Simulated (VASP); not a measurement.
# TlAgI2 (I4/mcm) in VASP: single point with r2SCAN

Aim: the single point of TlAgI2 with r2SCAN.

All numbers are computed with VASP 6.6.1; they aren't measurements. Logs are shortened: lines on timing, memory, paths and dates and some standing lists are left out, and cuts for length are marked.

### Step 1. The cell of the first run

The structure is tetragonal, space group I4/mcm (No. 140). Conventional cell: a = 8.426 Å, b = 8.426 Å, c = 7.739 Å, α = 90.00°, β = 90.00°, γ = 90.00°. Within 3.8 Å of I (site symmetry m2m) lie 2 Ag at 2.91 Å and 4 Tl at 3.64 Å. Tl (site symmetry 422) has 8 I at 3.64 Å and 2 Tl at 3.87 Å and 4 Ag at 4.21 Å within 4.8 Å. Within 3.9 Å of Ag (site symmetry -42m) lie 4 I at 2.91 Å and 2 Ag at 3.87 Å.

### Step 2. Single point, r2SCAN

File POSCAR:

```
TlAgI2
1.0
   -4.2129080000      4.2129080000      3.8694100000
    4.2129080000     -4.2129080000      3.8694100000
    4.2129080000      4.2129080000     -3.8694100000
I Tl Ag
4 2 2
Direct
    0.6820000000      0.1820000000      0.8640000000
    0.1820000000      0.3180000000      0.5000000000
    0.3180000000      0.8180000000      0.1360000000
    0.8180000000      0.6820000000      0.5000000000
    0.2500000000      0.2500000000      0.0000000000
    0.7500000000      0.7500000000      0.0000000000
    0.2500000000      0.7500000000      0.5000000000
    0.7500000000      0.2500000000      0.5000000000
```

File INCAR.step1:

```
PREC     = Accurate       # precision mode
ENCUT    = 520            # plane-wave cutoff, eV
ISMEAR   = -1             # smearing method
SIGMA    = 0.1            # smearing width, eV
LREAL    = F              # projectors in reciprocal space
LASPH    = T              # aspherical terms in the spheres
NELM     = 80             # most SCF steps
NBANDS   = 48             # bands
GGA      = PE             # functional
ALGO     = Normal         # electronic algorithm
EDIFF    = 1E-4           # SCF threshold, eV
LWAVE    = T              # write WAVECAR
LCHARG   = F              # write CHGCAR
```

File INCAR.step2:

```
PREC     = Accurate       # precision mode
ENCUT    = 520            # plane-wave cutoff, eV
EDIFF    = 1E-6           # SCF threshold, eV
ISMEAR   = -1             # smearing method
SIGMA    = 0.1            # smearing width, eV
LREAL    = F              # projectors in reciprocal space
LASPH    = T              # aspherical terms in the spheres
NELM     = 80             # most SCF steps
ALGO     = Normal         # electronic algorithm
ISIF     = 2              # what is computed and relaxed
LWAVE    = F              # write WAVECAR
LCHARG   = F              # write CHGCAR
METAGGA  = R2SCAN         # meta-GGA
LMIXTAU  = T            
NBANDS   = 48             # bands
ISTART   = 1
```

File KPOINTS:

```
Automatic mesh
0
Gamma
  5 5 5
```

Potentials or basis: VASP PAW PBE potentials, release 64 (I, Tl_d, Ag).

Launch:

```sh
$ cat potpaw_PBE.64/I/POTCAR potpaw_PBE.64/Tl_d/POTCAR potpaw_PBE.64/Ag/POTCAR > POTCAR
$ cp INCAR.step1 INCAR
$ mpirun -np 1 vasp_std > vasp.out
$ cp INCAR.step2 INCAR
$ mpirun -np 1 vasp_std > vasp.out
```

OUTCAR:

```text
PREC = Accurate
   ENCUT = 520
   EDIFF = 1E-6
   ISMEAR = -1
   LREAL = F
   LASPH = T
   NELM = 80
   ISIF = 2
   METAGGA = R2SCAN
   ISTART = 1

 ion  position               nearest neighbor table
   1  0.682  0.182  0.864-   8 2.91   7 2.91   5 3.64   6 3.64   5 3.64   6 3.64
   2  0.182  0.318  0.500-   7 2.91   8 2.91   6 3.64   5 3.64   5 3.64   6 3.64
   3  0.318  0.818  0.136-   7 2.91   8 2.91   5 3.64   6 3.64   5 3.64   6 3.64
   4  0.818  0.682  0.500-   7 2.91   8 2.91   5 3.64   6 3.64   6 3.64   5 3.64
   5  0.250  0.250  0.000-   3 3.64   1 3.64   2 3.64   2 3.64   4 3.64   4 3.64   3 3.64   1 3.64
                             6 3.87   6 3.87
   6  0.750  0.750  0.000-   3 3.64   1 3.64   4 3.64   4 3.64   2 3.64   2 3.64   1 3.64   3 3.64
                             5 3.87   5 3.87
   7  0.250  0.750  0.500-   3 2.91   1 2.91   2 2.91   4 2.91
   8  0.750  0.250  0.500-   1 2.91   3 2.91   2 2.91   4 2.91

  LATTYP: Found a body centered tetragonal cell.
 ALAT       =     8.4258160000
 C/A-ratio  =     0.9184653451

  Lattice vectors:

 A1 = (  -4.2129080000,   4.2129080000,   3.8694100000)
 A2 = (   4.2129080000,  -4.2129080000,   3.8694100000)
 A3 = (   4.2129080000,   4.2129080000,  -3.8694100000)

Analysis of symmetry for initial positions (statically):
=====================================================================
 Subroutine PRICEL returns:
 Original cell was already a primitive cell.

 Routine SETGRP: Setting up the symmetry group for a
 body centered tetragonal supercell.

 Subroutine GETGRP returns: Found 16 space group operations
 (whereof  8 operations were pure point group operations)
 out of a pool of 16 trial point group operations.

The static configuration has the point symmetry C_4h.
 The point group associated with its full space group is D_4h.

Analysis of symmetry for dynamics (positions and initial velocities):
=====================================================================
 Subroutine PRICEL returns:
 Original cell was already a primitive cell.

 Routine SETGRP: Setting up the symmetry group for a
 body centered tetragonal supercell.

 Subroutine GETGRP returns: Found 16 space group operations
 (whereof  8 operations were pure point group operations)
 out of a pool of 16 trial point group operations.

The dynamic configuration has the point symmetry C_4h.
 The point group associated with its full space group is D_4h.

 Subroutine INISYM returns: Found 16 space group operations
 (whereof  8 operations are pure point group operations),
 and found     1 'primitive' translations

----------------------------------------------------------------------------------------

                                     Primitive cell

  volume of cell :     274.7063

  direct lattice vectors                    reciprocal lattice vectors
    -4.212908000  4.212908000  3.869410000     0.000000000  0.118682867  0.129218666
     4.212908000 -4.212908000  3.869410000     0.118682867  0.000000000  0.129218666
     4.212908000  4.212908000 -3.869410000     0.118682867  0.118682867  0.000000000

  length of vectors
     7.104190410  7.104190410  7.104190410     0.175451095  0.175451095  0.167842920

  position of ions in fractional coordinates (direct lattice)
     0.682000000  0.182000000  0.864000000
     0.182000000  0.318000000  0.500000000
     0.318000000  0.818000000  0.136000000
     0.818000000  0.682000000  0.500000000
     0.250000000  0.250000000  0.000000000
     0.750000000  0.750000000  0.000000000
     0.250000000  0.750000000  0.500000000
     0.750000000  0.250000000  0.500000000

  ion indices of the primitive-cell ions
   primitive index   ion index
                 1           1
                 2           2
                 3           3
                 4           4
                 5           5
                 6           6
                 7           7
                 8           8

----------------------------------------------------------------------------------------

 KPOINTS: Automatic mesh

Automatic generation of k-mesh.
 Grid dimensions read from file:
 generate k-points for:    5    5    5

 Generating k-lattice:

  Cartesian coordinates                     Fractional coordinates (reciprocal lattice)
     0.000000000  0.023736573  0.025843733     0.200000000  0.000000000 -0.000000000
     0.023736573  0.000000000  0.025843733     0.000000000  0.200000000 -0.000000000
     0.023736573  0.023736573  0.000000000     0.000000000  0.000000000  0.200000000

  Length of vectors
     0.035090219  0.035090219  0.033568584

  Shift w.r.t. Gamma in fractional coordinates (k-lattice)
     0.000000000  0.000000000  0.000000000

 Subroutine IBZKPT returns following result:
 ===========================================

 Found     18 irreducible k-points:

 Following reciprocal coordinates:
            Coordinates               Weight
  0.000000  0.000000  0.000000      1.000000
  0.200000  0.000000 -0.000000      8.000000
  0.400000  0.000000 -0.000000      8.000000
  0.200000  0.200000 -0.000000      8.000000
  0.400000  0.200000 -0.000000     16.000000
 -0.400000  0.200000  0.000000     16.000000
[... 10 lines left out ...]
 -0.400000  0.400000  0.400000      4.000000
 -0.400000 -0.400000  0.400000      2.000000
   k-points           NKPTS =     18   k-points in BZ     NKDIM =     18   number of bands    NBANDS=     48
   number of dos      NEDOS =    301   number of ions     NIONS =      8
   total plane-waves  NPLWV = 157464
   dimension x,y,z NGX =    54 NGY =   54 NGZ =   54
   dimension x,y,z NGXF=   108 NGYF=  108 NGZF=  108
   ions per type =               4   2   2
   NGX,Y,Z   is equivalent  to a cutoff of  12.64, 12.64, 12.64 a.u.
   NGXF,Y,Z  is equivalent  to a cutoff of  25.27, 25.27, 25.27 a.u.
 SYSTEM =  unknown system
   PREC   = accura    normal or accurate (medium, high low for compatibility)
   ISTART =      1    job   : 0-new  1-cont  2-samecut
   ICHARG =      0    charge: 1-file 2-atom 10-const
   ISPIN  =      1    spin polarized calculation?
   LNONCOLLINEAR =      F non collinear calculations
   LSORBIT =      F    spin-orbit coupling
   LASPH  =      T    aspherical Exc in radial PAW
   ENCUT  =  520.0 eV  38.22 Ry    6.18 a.u.  13.21 13.21 13.21*2*pi/ulx,y,z
   NELM   =     80;   NELMIN=  2; NELMDL=  0     # of ELM steps
   EDIFF  = 0.1E-05   stopping-criterion for ELM
   LREAL  =      F    real-space projection
[... 7 lines left out ...]
   TEBEG  =    0.0;   TEEND  =   0.0 temperature during run
   PSTRESS=    0.0 pullay stress
   NELECT =      76.0000    total number of electrons
   NUPDOWN=      -1.0000    fix difference up-down
   EMIN   =  10.00;   EMAX   =-10.00  energy-range for DOS
   EFERMI =   0.00;   METHOD = LEGACY
   ISMEAR =    -1;   SIGMA  =   0.10  broadening in eV -4-tet -1-fermi 0-gaus
   EFERMI_NEDOS =   21; number of points for ismear=-14 and -15
   IALGO  =     38    algorithm
   IMIX   =      4    mixing-type and parameters
     AMIX     =   0.40;   BMIX     =  1.00
     AMIX_MAG =   1.60;   BMIX_MAG =  1.00
  volume/ion in A,a.u.               =      34.34       231.73
  Fermi-wavevector in a.u.,A,eV,Ry     =   1.066735  2.015836 15.482384  1.137923
  Thomas-Fermi vector in A             =   2.202329
   LORBIT       =      0    0 simple, 1 ext, 2 COOP (PROOUT), +10 PAW based schemes
   METAGGA = R2SCAN    functional components
   LHFCALC =     F    Hartree Fock is set to
   AEXX    =    0.0000 exact exchange contribution
   IVDW    =     0    specifies the selected vdW correction
   LEPSILON=     F    determine dielectric tensor
   LRPA    =     F    only Hartree local field effects (RPA)
 non-spin polarized calculation
  energy-cutoff  :      520.00
  volume of cell :      274.71
 maximum number of plane-waves:      7431
 NGX is ok and might be reduce to    54
   NGX = 27   NGY = 27   NGZ = 27

 number of electron      76.0000000 magnetization

 Free energy of the ion-electron system (eV)
  ---------------------------------------------------
  ext. energy  EPLUGINS =         0.00000000
  ---------------------------------------------------
  free energy    TOTEN  =      -251.55648951 eV

  energy without entropy =     -251.55647213  energy(sigma->0) =     -251.55648082

 E-fermi :   4.2726     XC(G=0):  -9.3252

 val. band max:        3.1085580841   @ k =  -0.4000   0.4000   0.4000
 cond. band min:       5.1997844239   @ k =  -0.4000   0.4000   0.4000
 fundamental gap:      2.0912263398
 Fermi energy:         4.2726058577

 k-point     1 :       0.0000    0.0000    0.0000
  band No.  band energies     occupation
      1      -9.2762      2.00000
      2      -8.8375      2.00000
      3      -8.7599      2.00000
      4      -8.7599      2.00000
      5      -7.7204      2.00000
      6      -7.5743      2.00000
[... 40 lines left out ...]
     47      10.0315      0.00000
     48      10.3079      0.00000

 k-point     2 :       0.2000    0.0000   -0.0000
  band No.  band energies     occupation
      1      -9.2136      2.00000
      2      -8.8380      2.00000
      3      -8.7819      2.00000
      4      -8.7665      2.00000
      5      -7.7017      2.00000
      6      -7.5819      2.00000
[... 40 lines left out ...]
     47       9.6271      0.00000
     48       9.8635      0.00000

 k-point     3 :       0.4000    0.0000   -0.0000
  band No.  band energies     occupation
      1      -9.0595      2.00000
      2      -8.9010      2.00000
      3      -8.8012      2.00000
      4      -8.7837      2.00000
      5      -7.6528      2.00000
      6      -7.5937      2.00000
[... 40 lines left out ...]
     47       9.3269      0.00000
     48       9.3330      0.00000

 k-point     4 :       0.2000    0.2000   -0.0000
  band No.  band energies     occupation
      1      -9.1008      2.00000
      2      -8.8544      2.00000
      3      -8.8062      2.00000
      4      -8.7948      2.00000
      5      -7.6531      2.00000
      6      -7.5958      2.00000
[... 652 lines left out ...]
     47       9.4459      0.00000
     48       9.4459      0.00000

 k-point    17 :      -0.4000    0.4000    0.4000
  band No.  band energies     occupation
      1      -8.9534      2.00000
      2      -8.9014      2.00000
      3      -8.8568      2.00000
      4      -8.7263      2.00000
      5      -7.7196      2.00000
      6      -7.6333      2.00000
[... 40 lines left out ...]
     47       9.3972      0.00000
     48       9.6544      0.00000

 k-point    18 :      -0.4000   -0.4000    0.4000
  band No.  band energies     occupation
      1      -8.9138      2.00000
      2      -8.8904      2.00000
      3      -8.8904      2.00000
      4      -8.7443      2.00000
      5      -7.7007      2.00000
      6      -7.6325      2.00000
[... 40 lines left out ...]
     47       9.1493      0.00000
     48       9.8920      0.00000

------------------------ aborting loop because EDIFF is reached ----------------------------------------

  FORCE on cell =-STRESS in cart. coord.  units (eV):
  Direction    XX          YY          ZZ          XY          YZ          ZX
  --------------------------------------------------------------------------------------
  -------------------------------------------------------------------------------------
  Total       -0.3997598     -0.3997598     -0.3520113      0.0000000      0.0000000      0.0000000
  in kB       -2.3315300     -2.3315300     -2.0530453      0.0000000      0.0000000      0.0000000
  external PRESSURE =      -2.2387018 kB  Pullay stress =       0.0000000 kB

 VOLUME and BASIS-vectors are now :
 -----------------------------------------------------------------------------
  energy-cutoff  :      520.00
  volume of cell :      274.71
      direct lattice vectors                 reciprocal lattice vectors
    -4.212908000  4.212908000  3.869410000     0.000000000  0.118682867  0.129218666
     4.212908000 -4.212908000  3.869410000     0.118682867  0.000000000  0.129218666
     4.212908000  4.212908000 -3.869410000     0.118682867  0.118682867  0.000000000

 POSITION                                       TOTAL-FORCE (eV/Angst)
 -----------------------------------------------------------------------------------
      1.53350      5.74641      0.00000        -0.092868     -0.092868     -0.000000
      2.67941      1.53350     -0.00000         0.092868     -0.092868      0.000000
      2.67941     -1.53350      3.86941         0.092868      0.092868     -0.000000
      1.53350      2.67941      3.86941        -0.092868      0.092868      0.000000
      0.00000      0.00000      1.93470         0.000000      0.000000      0.000000
      0.00000      0.00000      5.80411         0.000000      0.000000      0.000000
      4.21291     -0.00000      1.93470        -0.000000      0.000000      0.000000
     -0.00000      4.21291      1.93470         0.000000      0.000000      0.000000
 -----------------------------------------------------------------------------------
    total drift:                                0.000000     -0.000000      0.000000

  FREE ENERGIE OF THE ION-ELECTRON SYSTEM (eV)
  ---------------------------------------------------
  free  energy   TOTEN  =      -251.5564895133 eV

  energy  without entropy=     -251.5564721311  energy(sigma->0) =     -251.55648082
```

Wall time 15 min (1 thread of Intel Xeon Platinum 8124M at 3.00GHz (Skylake/Cascade Lake), shared host); peak memory 0.57 GiB.

What came out:

```yaml
Free_energy: -251.5565 eV
Pressure: -0.2 GPa
Largest_force: 0.131 eV/Å
Band_gap_on_the_k_mesh: 2.09 eV
```

Forces on the atoms (eV/Å):
```
I   -0.093 -0.093  0.000
I    0.093 -0.093  0.000
I    0.093  0.093  0.000
I   -0.093  0.093  0.000
Tl   0.000  0.000  0.000
Tl   0.000  0.000  0.000
Ag   0.000  0.000  0.000
Ag   0.000  0.000  0.000
```

Levels at points of the mesh, in eV from the valence-band top:
```tsv
k point	band 36	band 37	band 38	band 39	band 40	band 41
(0.00, 0.00, 0.00)	-0.36	-0.28	-0.28	3.58	4.05	4.12
```

Caveat: the PAW data sets were made with another functional, which shifts forces and pressure a little; spin-orbit coupling is left out, which moves the levels of the heavy elements. r2SCAN opens gaps a little over a GGA but as a rule still falls short of measured ones.
